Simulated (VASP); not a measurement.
# YSi: how cutoff and mesh change the relaxed cell, part 2 of 2

Aim: test the relaxed volume of YSi against cutoff and mesh. The starting structure is a computed structure from the Materials Project.

VASP 6.6.1.

Results so far: reference 21.06 Å³ an atom; a cutoff of 250 eV 20.98 Å³ an atom; a 5×5×5 mesh 21.08 Å³ an atom.

### 5. Relaxation with a cutoff of 600 eV

Level of this step: PBEsol; plane waves and PAW (Y_sv, Si) (VASP).

Against step 2 the input has ENCUT = 600.

The input, INCAR:

```
SYSTEM = YSi
PREC = Accurate
ENCUT = 600
EDIFF = 1E-06
NELM = 100
ISMEAR = 1
SIGMA = 0.15
LREAL = .FALSE.
ALGO = Normal
GGA = PS
NBANDS = 21
LORBIT = 11
LWAVE = .FALSE.
LCHARG = .FALSE.
KPAR = 4
IBRION = 2
NSW = 50
ISIF = 3
EDIFFG = -0.01
```

The input, POSCAR:

```
YSi
1.0
    2.1432990152     -5.2837738283      0.0000000000
    2.1432990152      5.2837738283      0.0000000000
    0.0000000000      0.0000000000      3.8336549400
Y Si
2 2
Direct
    0.8593721800      0.1406278200      0.2500000000
    0.1406278200      0.8593721800      0.7500000000
    0.5755238800      0.4244761200      0.2500000000
    0.4244761200      0.5755238800      0.7500000000
```

The input, KPOINTS:

```
Automatic mesh
0
Gamma
10 10 10
0 0 0
```

The projector-augmented-wave data sets are Y_sv and Si (PBE family, release 64).

On the command line:

```
> mpirun -np 4 vasp_std
```

Output:

```text
[... set-up lines as in an earlier step ...]
 entering main loop
       N       E                     dE             d eps       ncg     rms          rms(c)
DAV:   1     0.129102591470E+03    0.12910E+03   -0.15623E+04  7812   0.148E+03
DAV:   2    -0.193838473991E+02   -0.14849E+03   -0.14316E+03  9119   0.308E+02
DAV:   3    -0.297825306984E+02   -0.10399E+02   -0.10242E+02 13665   0.522E+01
DAV:   4    -0.301975285682E+02   -0.41500E+00   -0.41378E+00 10103   0.105E+01
[...]
DAV:  11    -0.288284764473E+02    0.12091E-04   -0.79998E-05 10786   0.503E-02    0.445E-02
DAV:  12    -0.288284743091E+02    0.21382E-05   -0.14417E-05 10245   0.215E-02    0.254E-02
DAV:  13    -0.288284746127E+02   -0.30352E-06   -0.30780E-06  8045   0.106E-02
   1 F= -.28828475E+02 E0= -.28829690E+02  d E =-.288285E+02
[...]
2 F= -.28836769E+02 E0= -.28837881E+02  d E =-.829418E-02
[...]
3 F= -.28851574E+02 E0= -.28852739E+02  d E =-.230992E-01
[...]
4 F= -.28851999E+02 E0= -.28853181E+02  d E =-.425350E-03
[...]
5 F= -.28852053E+02 E0= -.28853241E+02  d E =-.479594E-03
[...]
reached required accuracy - stopping structural energy minimisation
```

Run time: 7.2 min. Hardware: 4 MPI ranks of AMD EPYC 7R43, shared host; peak memory 2.3 GiB; 29 min of CPU time.

Parts of OUTCAR (step 5):

```text
  Total        0.0047494      0.0149914     -0.0261562      0.0000000      0.0000000      0.0000000
  in kB        0.0903312      0.2851310     -0.4974814      0.0000000      0.0000000      0.0000000
  external PRESSURE =      -0.0406731 kB  Pullay stress =       0.0000000 kB

 POSITION                                       TOTAL-FORCE (eV/Angst)
 -----------------------------------------------------------------------------------
      2.11748     -3.75734      0.95125         0.000000     -0.009680      0.000000
      2.11748      3.75734      2.85375         0.000000      0.009680     -0.000000
      2.11748     -0.79618      0.95125         0.000000     -0.008794      0.000000
      2.11748      0.79618      2.85375         0.000000      0.008794     -0.000000
 -----------------------------------------------------------------------------------
    total drift:                                0.000000      0.000000      0.000000

  FREE ENERGIE OF THE ION-ELECTRON SYSTEM (eV)
  ---------------------------------------------------
  free  energy   TOTEN  =       -28.8520534155 eV

  energy  without entropy=      -28.8556171385  energy(sigma->0) =      -28.85324132

[... 2 parts as in an earlier step ...]

[... 2 further parts left out ...]
[key lines of the parts left out:]
E-fermi :   5.6095
```

With a cutoff of 600 eV the cell ends at 21.059 Å³ an atom, +0.02 % from the reference.

### 6. Relaxation with a 12×12×14 mesh

Against step 2 the input has a 12×12×14 mesh.

Changes to INCAR since step 5:

```diff
@@ -2,3 +2,3 @@
 PREC = Accurate
-ENCUT = 600
+ENCUT = 450
 EDIFF = 1E-06
```

POSCAR is that of step 5.

The input, KPOINTS:

```
Automatic mesh
0
Gamma
12 12 14
0 0 0
```

On the command line:

```
> mpirun -np 4 vasp_std
```

Output:

```text
[... set-up lines as in an earlier step ...]
 entering main loop
       N       E                     dE             d eps       ncg     rms          rms(c)
DAV:   1     0.110890465359E+03    0.11089E+03   -0.13355E+04 14464   0.120E+03
DAV:   2    -0.202300736117E+02   -0.13112E+03   -0.12610E+03 17114   0.270E+02
DAV:   3    -0.298207573159E+02   -0.95907E+01   -0.94526E+01 25194   0.476E+01
DAV:   4    -0.301972433671E+02   -0.37649E+00   -0.37538E+00 18833   0.949E+00
[...]
DAV:  11    -0.288217236530E+02    0.14834E-04   -0.86398E-05 18997   0.549E-02    0.478E-02
DAV:  12    -0.288217211068E+02    0.25461E-05   -0.19949E-05 18655   0.246E-02    0.365E-02
DAV:  13    -0.288217211714E+02   -0.64539E-07   -0.55793E-06 15424   0.132E-02
   1 F= -.28821721E+02 E0= -.28821279E+02  d E =-.288217E+02
[... from here on, the cycles between the ionic steps are left out ...]
   2 F= -.28830071E+02 E0= -.28829639E+02  d E =-.834944E-02
   3 F= -.28845069E+02 E0= -.28844627E+02  d E =-.233475E-01
   4 F= -.28845062E+02 E0= -.28844620E+02  d E =-.233403E-01
   5 F= -.28845452E+02 E0= -.28845004E+02  d E =-.390586E-03
   6 F= -.28845515E+02 E0= -.28845067E+02  d E =-.453857E-03
   7 F= -.28845532E+02 E0= -.28845082E+02  d E =-.165811E-04
 trial-energy change:   -0.000017  1 .order   -0.000017   -0.000055    0.000021
 step:   0.7464(harm=  0.7464)  dis= 0.00032  next Energy=   -28.845535 (dE=-0.199E-04)
 reached required accuracy - stopping structural energy minimisation
```

Run time: 11 min. Hardware: 4 MPI ranks; peak memory 2.3 GiB.

Parts of OUTCAR (step 6):

```text
  Total       -0.0155607     -0.0305272     -0.0316837      0.0000000      0.0000000      0.0000000
  in kB       -0.2958319     -0.5803664     -0.6023545      0.0000000      0.0000000      0.0000000
  external PRESSURE =      -0.4928509 kB  Pullay stress =       0.0000000 kB

 POSITION                                       TOTAL-FORCE (eV/Angst)
 -----------------------------------------------------------------------------------
      2.11650     -3.76093      0.95171         0.000000     -0.006781     -0.000000
      2.11650      3.76093      2.85513         0.000000      0.006781      0.000000
      2.11650     -0.79603      0.95171         0.000000     -0.002349     -0.000000
      2.11650      0.79603      2.85513         0.000000      0.002349      0.000000
 -----------------------------------------------------------------------------------
    total drift:                               -0.000000     -0.000000     -0.000000

  FREE ENERGIE OF THE ION-ELECTRON SYSTEM (eV)
  ---------------------------------------------------
  free  energy   TOTEN  =       -28.8455319555 eV

  energy  without entropy=      -28.8441806159  energy(sigma->0) =      -28.84508151

[... 1 part as in an earlier step ...]

[... 3 further parts left out ...]
[key lines of the parts left out:]
E-fermi :   5.6170
```

With a 12×12×14 mesh the cell ends at 21.069 Å³ an atom, +0.06 % from the reference.

### 7. Comparison

```tsv
run	volume (Å³/atom)	change (%)	pressure left (GPa)	core minutes
reference	21.056	-	-0.01	44.8
a cutoff of 250 eV	20.985	-0.34	-0.02	15.1
a 5×5×5 mesh	21.082	0.12	-0.01	5.2
a cutoff of 600 eV	21.059	0.02	0.0	28.7
a 12×12×14 mesh	21.069	0.06	-0.05	44.1
```

Core minutes are wall time times ranks, summed over the relaxations behind a row (those for a bulk modulus apart), on shared hosts.

### 8. Results

| Quantity | Value |
| --- | --- |
| volume of the reference | 21.06 Å³/atom |
| volume against the reference, a cutoff of 250 eV | -0.34 % |
| volume against the reference, a 5×5×5 mesh | +0.12 % |
| volume against the reference, a cutoff of 600 eV | +0.02 % |
| volume against the reference, a 12×12×14 mesh | +0.06 % |

In words: The volume moves most with a cutoff of 250 eV: -0.34 % against the reference (450 eV, 10×10×10 mesh). On finer settings it changes by +0.02 % with a cutoff of 600 eV and +0.06 % with a 12×12×14 mesh. The axes move most with a 5×5×5 mesh: a by -0.4 %, b by -0.1 % and c by +0.6 %, which partly cancels in the volume. The relaxations stop with up to 0.05 GPa left, which at a bulk modulus of 50 GPa, to name a scale, is 0.10 % of the volume, and more along a soft axis. A cell that shrinks at the lower cutoff is the usual mark of Pulay stress, the error that a plane-wave basis makes when it is kept while the volume changes. Further runs on this material are not shown.

[Lines on the potential files, build, host, timing and source positions are cut from VASP's logs without a mark.]

[Logs are printed without paths, hosts, clocks, repeated set-up lines and the standing remarks that a program may print on its own settings, such as how far it seeks lower states.]

[Hosts, paths, dates, database ids (printed as entryN), source tags and the programs' standing remarks are cut or masked in the printed files.]
